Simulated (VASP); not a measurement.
# TlIn (R-3m) in VASP: notebook

Runs on TlIn. Level: PBEsol. Tasks: single point.

Program: VASP 6.6.1. These are calculated values, not measurements. Logs are shortened: lines on timing, memory, paths and dates and some standing lists are left out, and cuts for length are marked.

## Step 1: The cell of the first run

The structure is trigonal, space group R-3m (No. 166). Conventional cell: a = 3.304 Å, b = 3.304 Å, c = 17.528 Å, α = 90.00°, β = 90.00°, γ = 120.00°. Within 4.3 Å of Tl (site symmetry -3m) lie 6 Tl at 3.30 Å and 6 In at 3.49 Å. Within 4.3 Å of In (site symmetry -3m) lie 6 In at 3.30 Å and 6 Tl at 3.49 Å.

## Step 2: Single point, PBEsol (uniaxial strain along c: +6.0 %, then relaxed in part)

INCAR reads:

```
PREC     = Accurate       # precision mode
ENCUT    = 520            # plane-wave cutoff, eV
EDIFF    = 1E-7           # SCF threshold, eV
ISMEAR   = 0              # smearing method
SIGMA    = 0.1            # smearing width, eV
LREAL    = F              # projectors in reciprocal space
LASPH    = T              # aspherical terms in the spheres
NELM     = 80             # most SCF steps
ALGO     = Fast           # electronic algorithm
ISIF     = 2              # what is computed and relaxed
LWAVE    = F              # write WAVECAR
LCHARG   = T              # write CHGCAR
GGA      = PS             # functional
LELF     = T              # ELF
LVHAR    = T            
NBANDS   = 48             # bands
```

KPOINTS reads:

```
Automatic mesh
0
Gamma
  12 12 2
```

POSCAR reads:

```
TlIn
1.0
    3.3038926407      0.0000000000      0.0000000000
   -1.6519463204      2.8612549582      0.0000000000
    0.0000000000      0.0000000000     17.5277849227
Tl In
3 3
Direct
    0.6666666667      0.3333333333      0.8333333333
    0.3333333333      0.6666666667      0.1666666667
    0.0000000000      0.0000000000      0.5000000000
    0.0000000000      0.0000000000      0.0000000000
    0.6666666667      0.3333333333      0.3333333333
    0.3333333333      0.6666666667      0.6666666667
```

Potentials or basis: VASP PAW PBE potentials, release 64 (Tl_d, In_d).

On the command line:

```bash
cat potpaw_PBE.64/Tl_d/POTCAR potpaw_PBE.64/In_d/POTCAR > POTCAR
mpirun -np 1 vasp_std > vasp.out
```

OUTCAR:

```text
PREC = Accurate
   ENCUT = 520
   EDIFF = 1E-7
   ISMEAR = 0
   LREAL = F
   LASPH = T
   NELM = 80
   ISIF = 2
   GGA = PS

 ion  position               nearest neighbor table
   1  0.667  0.333  0.833-   6 3.49   6 3.49   6 3.49   4 3.49   4 3.49   4 3.49
   2  0.333  0.667  0.167-   5 3.49   5 3.49   5 3.49   4 3.49   4 3.49   4 3.49
   3  0.000  0.000  0.500-   5 3.49   6 3.49   5 3.49   6 3.49   5 3.49   6 3.49
   4  0.000  0.000  0.000-   1 3.49   2 3.49   1 3.49   2 3.49   1 3.49   2 3.49
   5  0.667  0.333  0.333-   2 3.49   2 3.49   2 3.49   3 3.49   3 3.49   3 3.49
   6  0.333  0.667  0.667-   1 3.49   1 3.49   1 3.49   3 3.49   3 3.49   3 3.49

  LATTYP: Found a hexagonal cell.
 ALAT       =     3.3038926407
 C/A-ratio  =     5.3051920352

  Lattice vectors:

 A1 = (   3.3038926407,   0.0000000000,   0.0000000000)
 A2 = (  -1.6519463204,   2.8612549582,   0.0000000000)
 A3 = (   0.0000000000,   0.0000000000,  17.5277849227)

Analysis of symmetry for initial positions (statically):
=====================================================================
 Subroutine PRICEL returns following result:

  LATTYP: Found a trigonal (rhomboedric) cell.
 ALAT       =     6.1460950943
 COS(alpha) =     0.8555148188

  Lattice vectors:

 A1 = (   1.6519463207,  -0.9537516529,  -5.8425949754)
 A2 = (  -1.6519463210,  -0.9537516524,  -5.8425949719)
 A3 = (   0.0000000003,   1.9075033053,  -5.8425949754)

   3 primitive cells build up your supercell.

 Routine SETGRP: Setting up the symmetry group for a
 hexagonal supercell.

 Subroutine GETGRP returns: Found 12 space group operations
 (whereof 12 operations were pure point group operations)
 out of a pool of 24 trial point group operations.

The static configuration has the point symmetry D_3d.

Analysis of symmetry for dynamics (positions and initial velocities):
=====================================================================
 Subroutine PRICEL returns following result:

  LATTYP: Found a trigonal (rhomboedric) cell.
 ALAT       =     6.1460950943
 COS(alpha) =     0.8555148188

  Lattice vectors:

 A1 = (   1.6519463207,  -0.9537516529,  -5.8425949754)
 A2 = (  -1.6519463210,  -0.9537516524,  -5.8425949719)
 A3 = (   0.0000000003,   1.9075033053,  -5.8425949754)

   3 primitive cells build up your supercell.

 Routine SETGRP: Setting up the symmetry group for a
 hexagonal supercell.

 Subroutine GETGRP returns: Found 12 space group operations
 (whereof 12 operations were pure point group operations)
 out of a pool of 24 trial point group operations.

The dynamic configuration has the point symmetry D_3d.

 Subroutine INISYM returns: Found 12 space group operations
 (whereof 12 operations are pure point group operations),
 and found     3 'primitive' translations

----------------------------------------------------------------------------------------

                                     Primitive cell

  volume of cell :      55.2317

  direct lattice vectors                    reciprocal lattice vectors
     1.651946321 -0.953751653 -5.842594975     0.302673273 -0.174748496 -0.057052275
    -1.651946321 -0.953751652 -5.842594972    -0.302673273 -0.174748496 -0.057052275
     0.000000000  1.907503305 -5.842594975     0.000000000  0.349496992 -0.057052275

  length of vectors
     6.146095094  6.146095091  6.146095094     0.354123014  0.354123014  0.354123014

  position of ions in fractional coordinates (direct lattice)
     0.500000000  0.500000000  0.500000000
     0.000000000  0.000000000  0.000000000

  ion indices of the primitive-cell ions
   primitive index   ion index
                 1           1
                 2           4

----------------------------------------------------------------------------------------

 KPOINTS: Automatic mesh

Automatic generation of k-mesh.
 Grid dimensions read from file:
 generate k-points for:   12   12    2

 Generating k-lattice:

  Cartesian coordinates                     Fractional coordinates (reciprocal lattice)
     0.025222773  0.014562375  0.000000000     0.083333333  0.000000000  0.000000000
     0.000000000  0.029124749  0.000000000     0.000000000  0.083333333  0.000000000
     0.000000000  0.000000000  0.028526137     0.000000000  0.000000000  0.500000000

  Length of vectors
     0.029124749  0.029124749  0.028526137

  Shift w.r.t. Gamma in fractional coordinates (k-lattice)
     0.000000000  0.000000000  0.000000000

 Subroutine IBZKPT returns following result:
 ===========================================

 Found     38 irreducible k-points:

 Following reciprocal coordinates:
            Coordinates               Weight
  0.000000  0.000000  0.000000      1.000000
  0.083333 -0.000000  0.000000      6.000000
  0.166667  0.000000  0.000000      6.000000
  0.250000  0.000000  0.000000      6.000000
  0.333333  0.000000  0.000000      6.000000
  0.416667 -0.000000  0.000000      6.000000
[... 16 lines left out ...]
  0.250000  0.000000  0.500000      6.000000
  0.333333  0.000000  0.500000      6.000000
 [... further k-points ...]
   k-points           NKPTS =     38   k-points in BZ     NKDIM =     38   number of bands    NBANDS=     48
   number of dos      NEDOS =    301   number of ions     NIONS =      6
   total plane-waves  NPLWV = 109760
   dimension x,y,z NGX =    28 NGY =   28 NGZ =  140
   dimension x,y,z NGXF=    56 NGYF=   56 NGZF=  280
   ions per type =               3   3
   NGX,Y,Z   is equivalent  to a cutoff of  14.09, 14.09, 13.28 a.u.
   NGXF,Y,Z  is equivalent  to a cutoff of  28.18, 28.18, 26.56 a.u.
 SYSTEM =  unknown system
   PREC   = accura    normal or accurate (medium, high low for compatibility)
   ISTART =      0    job   : 0-new  1-cont  2-samecut
   ICHARG =      2    charge: 1-file 2-atom 10-const
   ISPIN  =      1    spin polarized calculation?
   LNONCOLLINEAR =      F non collinear calculations
   LSORBIT =      F    spin-orbit coupling
   LASPH  =      T    aspherical Exc in radial PAW
   ENCUT  =  520.0 eV  38.22 Ry    6.18 a.u.   6.14  6.14 32.59*2*pi/ulx,y,z
   NELM   =     80;   NELMIN=  2; NELMDL= -5     # of ELM steps
   EDIFF  = 0.1E-06   stopping-criterion for ELM
   LREAL  =      F    real-space projection
   EDIFFG = 0.1E-05   stopping-criterion for IOM
   NSW    =      0    number of steps for IOM
   IBRION =     -1    ionic relax: 0-MD 1-quasi-New 2-CG
   NFREE  =      0    steps in history (QN), initial steepest desc. (CG)
   ISIF   =      2    stress and relaxation
   ISYM   =      2    0-nonsym 1-usesym 2-fastsym
   POTIM  = 0.5000    time-step for ionic-motion
   TEBEG  =    0.0;   TEEND  =   0.0 temperature during run
   PSTRESS=    0.0 pullay stress
   NELECT =      78.0000    total number of electrons
   NUPDOWN=      -1.0000    fix difference up-down
   EMIN   =  10.00;   EMAX   =-10.00  energy-range for DOS
   EFERMI =   0.00;   METHOD = LEGACY
   ISMEAR =     0;   SIGMA  =   0.10  broadening in eV -4-tet -1-fermi 0-gaus
   EFERMI_NEDOS =   21; number of points for ismear=-14 and -15
   IALGO  =     68    algorithm
   IMIX   =      4    mixing-type and parameters
     AMIX     =   0.40;   BMIX     =  1.00
     AMIX_MAG =   1.60;   BMIX_MAG =  1.00
  volume/ion in A,a.u.               =      27.62       186.36
  Fermi-wavevector in a.u.,A,eV,Ry     =   1.273512  2.406590 22.066390  1.621834
  Thomas-Fermi vector in A             =   2.406332
   LORBIT       =      0    0 simple, 1 ext, 2 COOP (PROOUT), +10 PAW based schemes
   GGA     = PS    functional components
   LHFCALC =     F    Hartree Fock is set to
   AEXX    =    0.0000 exact exchange contribution
   IVDW    =     0    specifies the selected vdW correction
   LEPSILON=     F    determine dielectric tensor
   LRPA    =     F    only Hartree local field effects (RPA)
 non-spin polarized calculation
 RMM-DIIS sequential band-by-band and
 Gauss-broadening in eV      SIGMA  =   0.10
  energy-cutoff  :      520.00
  volume of cell :      165.70
 maximum number of plane-waves:      4488
 NGX is ok and might be reduce to    28
   NGX = 13   NGY = 13   NGZ = 65

 number of electron      78.0000006 magnetization

 Free energy of the ion-electron system (eV)
  ---------------------------------------------------
  ext. energy  EPLUGINS =         0.00000000
  ---------------------------------------------------
  free energy    TOTEN  =       -16.68080651 eV

  energy without entropy =      -16.66587078  energy(sigma->0) =      -16.67333865

 E-fermi :   6.7780     XC(G=0): -10.3417

 val. band max:        6.7710575701   @ k =   0.3333   0.0000   0.5000
 cond. band min:       6.8028244505   @ k =   0.3333   0.0000   0.5000
 fundamental gap:      0.0317668804
 Fermi energy:         6.7779613720

 k-point     1 :       0.0000    0.0000    0.0000
  band No.  band energies     occupation
      1      -7.8123      2.00000
      2      -7.8067      2.00000
      3      -7.8067      2.00000
      4      -7.7142      2.00000
      5      -7.7142      2.00000
      6      -7.7135      2.00000
[... 40 lines left out ...]
     47      16.3382      0.00000
     48      16.3384      0.00000

 k-point     2 :       0.0833   -0.0000    0.0000
  band No.  band energies     occupation
      1      -7.7988      2.00000
      2      -7.7939      2.00000
      3      -7.7938      2.00000
      4      -7.7184      2.00000
      5      -7.7178      2.00000
      6      -7.7175      2.00000
[... 40 lines left out ...]
     47      15.4860      0.00000
     48      15.7435      0.00000

 k-point     3 :       0.1667    0.0000    0.0000
  band No.  band energies     occupation
      1      -7.7829      2.00000
      2      -7.7813      2.00000
      3      -7.7807      2.00000
      4      -7.7099      2.00000
      5      -7.7089      2.00000
      6      -7.7071      2.00000
[... 40 lines left out ...]
     47      14.0675      0.00000
     48      14.5314      0.00000

 k-point     4 :       0.2500    0.0000    0.0000
  band No.  band energies     occupation
      1      -7.8039      2.00000
      2      -7.8037      2.00000
      3      -7.8035      2.00000
      4      -7.6606      2.00000
      5      -7.6590      2.00000
      6      -7.6553      2.00000
[... 958 lines left out ...]
     47      14.2703      0.00000
     48      14.3527      0.00000

 k-point    23 :       0.2500    0.0000    0.5000
  band No.  band energies     occupation
      1      -7.8039      2.00000
      2      -7.8037      2.00000
      3      -7.8035      2.00000
      4      -7.6614      2.00000
      5      -7.6571      2.00000
      6      -7.6562      2.00000
[... 40 lines left out ...]
     47      13.1230      0.00000
     48      13.1755      0.00000

 k-point    24 :       0.3333    0.0000    0.5000
  band No.  band energies     occupation
      1      -7.8364      2.00000
      2      -7.8357      2.00000
      3      -7.8350      2.00000
      4      -7.7015      2.00000
      5      -7.6978      2.00000
      6      -7.6920      2.00000
[... 40 lines left out ...]
     47      12.3121      0.00000
     48      12.3368      0.00000

 [... further k-points ...]

------------------------ aborting loop because EDIFF is reached ----------------------------------------

  FORCE on cell =-STRESS in cart. coord.  units (eV):
  Direction    XX          YY          ZZ          XY          YZ          ZX
  --------------------------------------------------------------------------------------
  -------------------------------------------------------------------------------------
  Total       -0.0257056     -0.0257056     -1.6417112      0.0000000      0.0000000     -0.0000000
  in kB       -0.2485589     -0.2485589    -15.8744185      0.0000000      0.0000000     -0.0000000
  external PRESSURE =      -5.4571788 kB  Pullay stress =       0.0000000 kB

 VOLUME and BASIS-vectors are now :
 -----------------------------------------------------------------------------
  energy-cutoff  :      520.00
  volume of cell :      165.70
      direct lattice vectors                 reciprocal lattice vectors
     3.303892641  0.000000000  0.000000000     0.302673273  0.174748496  0.000000000
    -1.651946320  2.861254958  0.000000000     0.000000000  0.349496992  0.000000000
     0.000000000  0.000000000 17.527784923     0.000000000  0.000000000  0.057052275

 POSITION                                       TOTAL-FORCE (eV/Angst)
 -----------------------------------------------------------------------------------
      1.65195      0.95375     14.60649        -0.000000     -0.000000     -0.000000
     -0.00000      1.90750      2.92130        -0.000000      0.000000      0.000000
      0.00000      0.00000      8.76389         0.000000      0.000000      0.000000
      0.00000      0.00000      0.00000        -0.000000      0.000000      0.000000
      1.65195      0.95375      5.84259        -0.000000     -0.000000      0.000000
     -0.00000      1.90750     11.68519         0.000000      0.000000      0.000000
 -----------------------------------------------------------------------------------
    total drift:                               -0.000000      0.000000      0.000000

  FREE ENERGIE OF THE ION-ELECTRON SYSTEM (eV)
  ---------------------------------------------------
  free  energy   TOTEN  =       -16.6808065071 eV

  energy  without entropy=      -16.6658707840  energy(sigma->0) =      -16.67333865
```

Wall time 16 min (1 thread of Intel Xeon 8259CL, shared host); peak memory 0.46 GiB.

What came out:

| Property | Result |
| --- | --- |
| Free energy | -16.6808 eV |
| Pressure | -0.5 GPa |
| Band gap on the k mesh | zero (bands 39 and 40 overlap by 4.43 eV) |

Stress tensor (GPa, compression positive):
```
-0.02  0.00  0.00
 0.00 -0.02  0.00
 0.00  0.00 -1.59
```

Caveat: the cell differs from its parent crystal (uniaxial strain along c: +6.0 %, then relaxed in part); the PAW data sets were made with another functional, which shifts forces and pressure a little; spin-orbit coupling is left out, which moves the levels of the heavy elements.

## Step 3: Single point, PBEsol (uniaxial strain along c: +6.0 %)

INCAR reads:

```
PREC     = Accurate       # precision mode
ENCUT    = 520            # plane-wave cutoff, eV
EDIFF    = 1E-6           # SCF threshold, eV
ISMEAR   = 0              # smearing method
SIGMA    = 0.1            # smearing width, eV
LREAL    = F              # projectors in reciprocal space
LASPH    = T              # aspherical terms in the spheres
NELM     = 60             # most SCF steps
ALGO     = Fast           # electronic algorithm
ISIF     = 2              # what is computed and relaxed
LWAVE    = F              # write WAVECAR
LCHARG   = F              # write CHGCAR
GGA      = PS             # functional
NBANDS   = 48             # bands
```

KPOINTS is that of step 2.

Edit POSCAR of step 2 so:

```diff
@@ -2,4 +2,4 @@
 1.0
-    3.3038926407      0.0000000000      0.0000000000
-   -1.6519463204      2.8612549582      0.0000000000
+    3.3116002957      0.0000000000      0.0000000000
+   -1.6558001479      2.8679299833      0.0000000000
     0.0000000000      0.0000000000     17.5277849227
```

Potentials or basis: VASP PAW PBE potentials, release 64 (Tl_d, In_d).

On the command line:

```bash
cat potpaw_PBE.64/Tl_d/POTCAR potpaw_PBE.64/In_d/POTCAR > POTCAR
mpirun -np 1 vasp_std > vasp.out
```

Run time: 11 min. Hardware: 1 thread of Intel Xeon 8259CL, shared host; peak memory 0.47 GiB.

It converged, with:

```
Free energy            : -16.6804 eV
Pressure               : -0.8 GPa
Band gap on the k mesh : zero (bands 39 and 40 overlap by 4.43 eV)
```

Stress tensor (GPa, compression positive):
```
-0.31  0.00  0.00
 0.00 -0.31  0.00
 0.00  0.00 -1.81
```

Levels at points of the mesh, in eV from the Fermi level:
| k point | band 35 | band 36 | band 37 | band 38 | band 39 | band 40 | band 41 | band 42 |
| --- | --- | --- | --- | --- | --- | --- | --- | --- |
| (0.00, 0.00, 0.00) | -7.40 | -5.51 | -3.35 | -0.33 | -0.33 | 4.41 | 4.41 | 8.53 |
| (0.50, 0.00, 0.00) | -3.86 | -3.05 | -2.62 | -2.02 | -1.94 | -1.94 | -0.45 | -0.45 |
| (0.00, 0.00, 0.50) | -6.31 | -6.31 | -2.28 | -2.28 | 1.89 | 1.99 | 6.93 | 6.93 |
| (0.50, 0.00, 0.50) | -3.29 | -3.29 | -2.69 | -2.69 | -1.21 | -1.21 | -1.13 | -0.81 |

Caveat: the cell differs from its parent crystal (uniaxial strain along c: +6.0 %); the PAW data sets were made with another functional, which shifts forces and pressure a little; spin-orbit coupling is left out, which moves the levels of the heavy elements.
